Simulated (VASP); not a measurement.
# HfPbO3 in VASP: notebook

Runs on HfPbO3. Level: PBEsol. Tasks: single point, molecular dynamics.

Program: VASP 6.6.1. These are calculated values, not measurements. Logs are shortened: lines on timing, memory, paths and dates and some standing lists are left out, and cuts for length are marked.

### 1 The cell of the first run

The typed cell holds 10 atoms: a = 8.311 Å, b = 4.155 Å, c = 4.155 Å, α = 90.00°, β = 90.00°, γ = 90.00°.

### 2 Single point, PBEsol

The input, INCAR:

```
PREC = Accurate ; ENCUT = 520
EDIFF = 1E-6 ; ISMEAR = 0
SIGMA = 0.01 ; LREAL = F
LASPH = T ; NELM = 120
ALGO = Normal ; ISIF = 2
LWAVE = F ; LCHARG = F
GGA = PS ; NBANDS = 53
GGA_COMPAT = F
```

The input, KPOINTS:

```
regular mesh
0
Gamma
  1 2 2
```

The input, POSCAR:

```
HfPbO3
1.0
    8.3109620000      0.0000000000      0.0000000000
    0.0000000000      4.1554810000      0.0000000000
    0.0000000000      0.0000000000      4.1554810000
Hf Pb O
2 2 6
Direct
    0.2506538954      0.4990413865      0.5010719577
    0.7496116575      0.5009538005      0.5004980170
   -0.0003145244      0.0002283731     -0.0005898234
    0.4994862207     -0.0007746396      0.0005479510
    0.0010067427      0.5046761133      0.5029586226
    0.2530293124      0.0020613739      0.4996757295
    0.2500359164      0.5058470969     -0.0053575025
    0.4994793623      0.5010194969      0.4966481618
    0.7505758058     -0.0065937012      0.5032661682
    0.7551929608      0.5005865747     -0.0033293378
```

Potentials or basis: VASP PAW PBE potentials, release 64 (Hf_pv, Pb_d, O).

Run with:

```console
$ cat potpaw_PBE.64/Hf_pv/POTCAR potpaw_PBE.64/Pb_d/POTCAR potpaw_PBE.64/O/POTCAR > POTCAR
$ mpirun -np 1 vasp_std > vasp.out
```

OUTCAR:

```text
PREC = Accurate
   ENCUT = 520
   EDIFF = 1E-6
   ISMEAR = 0
   LREAL = F
   LASPH = T
   NELM = 120
   ISIF = 2
   GGA = PS

 ion  position               nearest neighbor table
   1  0.251  0.499  0.501-   7 2.05   6 2.07   8 2.07   5 2.07   6 2.09   7 2.10   4 3.59   4 3.59
                             4 3.59   4 3.59   3 3.60   3 3.60   3 3.60   3 3.61
   2  0.750  0.501  0.500-   9 2.05  10 2.06   8 2.08   5 2.09  10 2.09   9 2.11   3 3.59   4 3.60
                             4 3.60   3 3.60   3 3.60   4 3.60   3 3.60   4 3.60
   3  1.000  0.000  0.999-  10 2.91  10 2.91   5 2.91   9 2.92   7 2.92   5 2.94   5 2.94   9 2.94
                             7 2.96   6 2.96   6 2.96   5 2.96   2 3.59   1 3.60   2 3.60   2 3.60
   4  0.499  0.999  0.001-   6 2.92   7 2.92   6 2.92   8 2.92   8 2.93   9 2.94   8 2.94   9 2.95
                             7 2.95   8 2.96  10 2.97  10 2.98   1 3.59   1 3.59   1 3.59   1 3.59
   5  0.001  0.505  0.503-   1 2.07   2 2.09   3 2.91   3 2.94   3 2.94   3 2.96
   6  0.253  0.002  0.500-   1 2.07   1 2.09   4 2.92   4 2.92   3 2.96   3 2.96
   7  0.250  0.506  0.995-   1 2.05   1 2.10   4 2.92   3 2.92   4 2.95   3 2.96
   8  0.499  0.501  0.497-   1 2.07   2 2.08   4 2.92   4 2.93   4 2.94   4 2.96
   9  0.751  0.993  0.503-   2 2.05   2 2.11   3 2.92   4 2.94   3 2.94   4 2.95
  10  0.755  0.501  0.997-   2 2.06   2 2.09   3 2.91   3 2.91   4 2.97   4 2.98

  LATTYP: Found a simple tetragonal cell.
 ALAT       =     4.1554810000
 C/A-ratio  =     2.0000000000

  Lattice vectors:

 A1 = (   0.0000000000,   4.1554810000,   0.0000000000)
 A2 = (   0.0000000000,   0.0000000000,   4.1554810000)
 A3 = (   8.3109620000,   0.0000000000,   0.0000000000)

Analysis of symmetry for initial positions (statically):
=====================================================================
 Subroutine PRICEL returns:
 Original cell was already a primitive cell.

 Routine SETGRP: Setting up the symmetry group for a
 simple tetragonal supercell.

 Subroutine GETGRP returns: Found  1 space group operations
 (whereof  1 operations were pure point group operations)
 out of a pool of 16 trial point group operations.

The static configuration has the point symmetry C_1 .

Analysis of symmetry for dynamics (positions and initial velocities):
=====================================================================
 Subroutine PRICEL returns:
 Original cell was already a primitive cell.

 Routine SETGRP: Setting up the symmetry group for a
 simple tetragonal supercell.

 Subroutine GETGRP returns: Found  1 space group operations
 (whereof  1 operations were pure point group operations)
 out of a pool of 16 trial point group operations.

The dynamic configuration has the point symmetry C_1 .

[... 106 lines left out ...]
   EMIN   =  10.00;   EMAX   =-10.00  energy-range for DOS
   EFERMI =   0.00;   METHOD = LEGACY
   ISMEAR =     0;   SIGMA  =   0.01  broadening in eV -4-tet -1-fermi 0-gaus
   EFERMI_NEDOS =   21; number of points for ismear=-14 and -15
   IALGO  =     38    algorithm
   IMIX   =      4    mixing-type and parameters
     AMIX     =   0.40;   BMIX     =  1.00
     AMIX_MAG =   1.60;   BMIX_MAG =  1.00
  volume/ion in A,a.u.               =      14.35        96.85
  Fermi-wavevector in a.u.,A,eV,Ry     =   1.369420  2.587828 25.515152  1.875311
  Thomas-Fermi vector in A             =   2.495297
   LORBIT       =      0    0 simple, 1 ext, 2 COOP (PROOUT), +10 PAW based schemes
   GGA     = PS    functional components
   LHFCALC =     F    Hartree Fock is set to
   AEXX    =    0.0000 exact exchange contribution
   IVDW    =     0    specifies the selected vdW correction
   LEPSILON=     F    determine dielectric tensor
   LRPA    =     F    only Hartree local field effects (RPA)
 non-spin polarized calculation
 Gauss-broadening in eV      SIGMA  =   0.01
  energy-cutoff  :      520.00
  volume of cell :      143.51
 maximum number of plane-waves:      3892
 NGX is ok and might be reduce to    64
   NGX = 31   NGY = 15   NGZ = 15

 number of electron      84.0000001 magnetization

 Free energy of the ion-electron system (eV)
  ---------------------------------------------------
  ext. energy  EPLUGINS =         0.00000000
  ---------------------------------------------------
  free energy    TOTEN  =       -84.58756133 eV

  energy without entropy =      -84.58756133  energy(sigma->0) =      -84.58756133

 E-fermi :   4.0968     XC(G=0): -11.2152

 val. band max:        3.9881210497   @ k =   0.0000   0.0000   0.5000
 cond. band min:       6.1912473921   @ k =   0.0000   0.5000   0.0000
 fundamental gap:      2.2031263424
 Fermi energy:         4.0967938108

 k-point     1 :       0.0000    0.0000    0.0000
  band No.  band energies     occupation
      1     -25.1625      2.00000
      2     -25.0628      2.00000
      3     -25.0595      2.00000
      4     -25.0231      2.00000
      5     -24.9968      2.00000
      6     -24.9943      2.00000
[... 213 lines left out ...]
     52      11.6802      0.00000
     53      11.6839      0.00000

------------------------ aborting loop because EDIFF is reached ----------------------------------------

  FORCE on cell =-STRESS in cart. coord.  units (eV):
  Direction    XX          YY          ZZ          XY          YZ          ZX
  --------------------------------------------------------------------------------------
  -------------------------------------------------------------------------------------
  Total       -3.2917219     -3.2477330     -3.3429436     -0.0017722     -0.0082900     -0.0062438
  in kB      -36.7485170    -36.2574290    -37.3203524     -0.0197843     -0.0925487     -0.0697051
  external PRESSURE =     -36.7754328 kB  Pullay stress =       0.0000000 kB

 VOLUME and BASIS-vectors are now :
 -----------------------------------------------------------------------------
  energy-cutoff  :      520.00
  volume of cell :      143.51
      direct lattice vectors                 reciprocal lattice vectors
     8.310962000  0.000000000  0.000000000     0.120323014  0.000000000  0.000000000
     0.000000000  4.155481000  0.000000000     0.000000000  0.240646029  0.000000000
     0.000000000  0.000000000  4.155481000     0.000000000  0.000000000  0.240646029

 POSITION                                       TOTAL-FORCE (eV/Angst)
 -----------------------------------------------------------------------------------
      2.08317      2.07376      2.08219        -0.263685     -0.074147     -0.072465
      6.22999      2.08170      2.07981        -0.012742     -0.178874     -0.081892
      8.30835      0.00095      4.15303        -0.051544     -0.085506     -0.054148
      4.15121      4.15226      0.00228        -0.120924     -0.053234      0.011767
      0.00837      2.09717      2.09004        -0.071592     -0.030506     -0.114714
      2.10292      0.00857      2.07639         0.100757      0.001332     -0.100396
      2.07804      2.10204      4.13322         0.062736      0.099873      0.288483
      4.15115      2.08198      2.06381         0.320263      0.011568     -0.068620
      6.23801      4.12808      2.09131        -0.025352      0.420392     -0.030078
      6.27638      2.08018      4.14165         0.062083     -0.110898      0.222064
 -----------------------------------------------------------------------------------
    total drift:                               -0.000550     -0.000191      0.000166

  FREE ENERGIE OF THE ION-ELECTRON SYSTEM (eV)
  ---------------------------------------------------
  free  energy   TOTEN  =       -84.5875613286 eV

  energy  without entropy=      -84.5875613286  energy(sigma->0) =      -84.58756133
```

stdout:

```text
POSCAR found type information on POSCAR HfPbO
 POSCAR found :  3 types and      10 ions
 scaLAPACK will be used
 -----------------------------------------------------------------------------
|                                                                             |
|                                                                             |
|     You enforced a specific xc type in the INCAR file but a different       |
|     I HOPE YOU KNOW WHAT YOU ARE DOING!                                     |
|                                                                             |
 -----------------------------------------------------------------------------

 LDA part: xc-table for (Slater+PW92), standard interpolation
 POSCAR, INCAR and KPOINTS ok, starting setup
 FFT: planning ... GRIDC
 FFT: planning ... GRID_SOFT
 FFT: planning ... GRID
 WAVECAR not read
 entering main loop
```

Run time: 15 s. Hardware: 1 thread of Intel Xeon 6975P-C (Granite Rapids), shared host; peak memory 0.25 GiB.

Results:

| Property | Result |
| --- | --- |
| Free energy | -84.5876 eV |
| Pressure | -3.7 GPa |
| Largest force | 0.422 eV/Å |
| Band gap on the k mesh | 2.20 eV |

Forces on the atoms (eV/Å):
```
Hf  -0.264 -0.074 -0.072
Hf  -0.013 -0.179 -0.082
Pb  -0.052 -0.086 -0.054
Pb  -0.121 -0.053  0.012
O   -0.072 -0.031 -0.115
O    0.101  0.001 -0.100
O    0.063  0.100  0.288
O    0.320  0.012 -0.069
O   -0.025  0.420 -0.030
O    0.062 -0.111  0.222
```

Caveat: the k points lie up to 0.76 Å⁻¹ apart; the PAW data sets were made with another functional, which shifts forces and pressure a little; spin-orbit coupling is left out, which moves the levels of the heavy elements; an odd mesh through Γ misses points on the zone boundary, where band edges can lie.

### 3 Single point, PBEsol

The input, INCAR:

```
PREC = Accurate ; ENCUT = 520
EDIFF = 1E-6 ; ISMEAR = 0
SIGMA = 0.01 ; LREAL = False
LASPH = True ; NELM = 120
ALGO = Normal ; ISIF = 2
LWAVE = False ; LCHARG = False
GGA = PS ; NBANDS = 53
GGA_COMPAT = False
```

KPOINTS is that of step 2.

The input, POSCAR:

```
HfPbO3
1.0
    8.3109620000      0.0000000000      0.0000000000
    0.0000000000      4.1554810000      0.0000000000
    0.0000000000      0.0000000000      4.1554810000
Hf Pb O
2 2 6
Direct
    0.2512671818      0.4979688272      0.5025497650
    0.7492478007      0.5014974199      0.5009942291
   -0.0006593701      0.0000163639     -0.0008251752
    0.4989279219     -0.0013620565      0.0015641992
    0.0019043523      0.5102295017      0.5054959943
    0.2559167037      0.0031820624      0.4996593655
    0.2494051832      0.5116259706     -0.0112579025
    0.4991976861      0.5032717031      0.4942551777
    0.7503817248     -0.0113972366      0.5062956611
    0.7614284604      0.5009983201     -0.0051483811
```

Potentials or basis: VASP PAW PBE potentials, release 64 (Hf_pv, Pb_d, O).

Run with:

```console
$ cat potpaw_PBE.64/Hf_pv/POTCAR potpaw_PBE.64/Pb_d/POTCAR potpaw_PBE.64/O/POTCAR > POTCAR
$ mpirun -np 1 vasp_std > vasp.out
```

Wall time 16 s (1 thread of Intel Xeon 6975P-C (Granite Rapids), shared host); peak memory 0.25 GiB.

It converged, with:

| Quantity | Value |
| --- | --- |
| Free energy | -84.5686 eV |
| Pressure | -3.6 GPa |
| Largest force | 0.763 eV/Å |
| Band gap on the k mesh | 2.15 eV |

Forces on the atoms (eV/Å):
```
Hf  -0.521 -0.176 -0.189
Hf   0.004 -0.346 -0.133
Pb  -0.097 -0.185 -0.096
Pb  -0.234 -0.115  0.022
O   -0.100 -0.029 -0.224
O    0.205  0.060 -0.213
O    0.137  0.179  0.647
O    0.571  0.041 -0.142
O   -0.077  0.758 -0.041
O    0.113 -0.188  0.369
```

Stress tensor (GPa, compression positive):
```
-3.50  0.00 -0.02
 0.00 -3.39 -0.03
-0.02 -0.03 -3.76
```

Levels at points of the mesh, in eV from the valence-band top:
| k point | band 38 | band 39 | band 40 | band 41 | band 42 | band 43 | band 44 | band 45 | band 46 | band 47 |
| --- | --- | --- | --- | --- | --- | --- | --- | --- | --- | --- |
| (0.00, 0.00, 0.00) | -0.60 | -0.55 | -0.54 | -0.53 | -0.15 | 2.17 | 3.85 | 3.88 | 3.91 | 3.99 |
| (0.00, 0.50, 0.00) | -1.13 | -0.56 | -0.54 | -0.15 | -0.02 | 2.15 | 3.95 | 4.15 | 4.26 | 4.32 |
| (0.00, 0.00, 0.50) | -1.12 | -0.56 | -0.55 | -0.16 | 0.00 | 2.18 | 3.88 | 4.09 | 4.27 | 4.34 |
| (0.00, 0.50, 0.50) | -1.10 | -0.10 | -0.07 | -0.06 | -0.04 | 4.14 | 4.27 | 4.30 | 5.55 | 5.56 |

Caveat: the k points lie up to 0.76 Å⁻¹ apart; the PAW data sets were made with another functional, which shifts forces and pressure a little; spin-orbit coupling is left out, which moves the levels of the heavy elements; an odd mesh through Γ misses points on the zone boundary, where band edges can lie.

(Continued in part 2 of 2.)
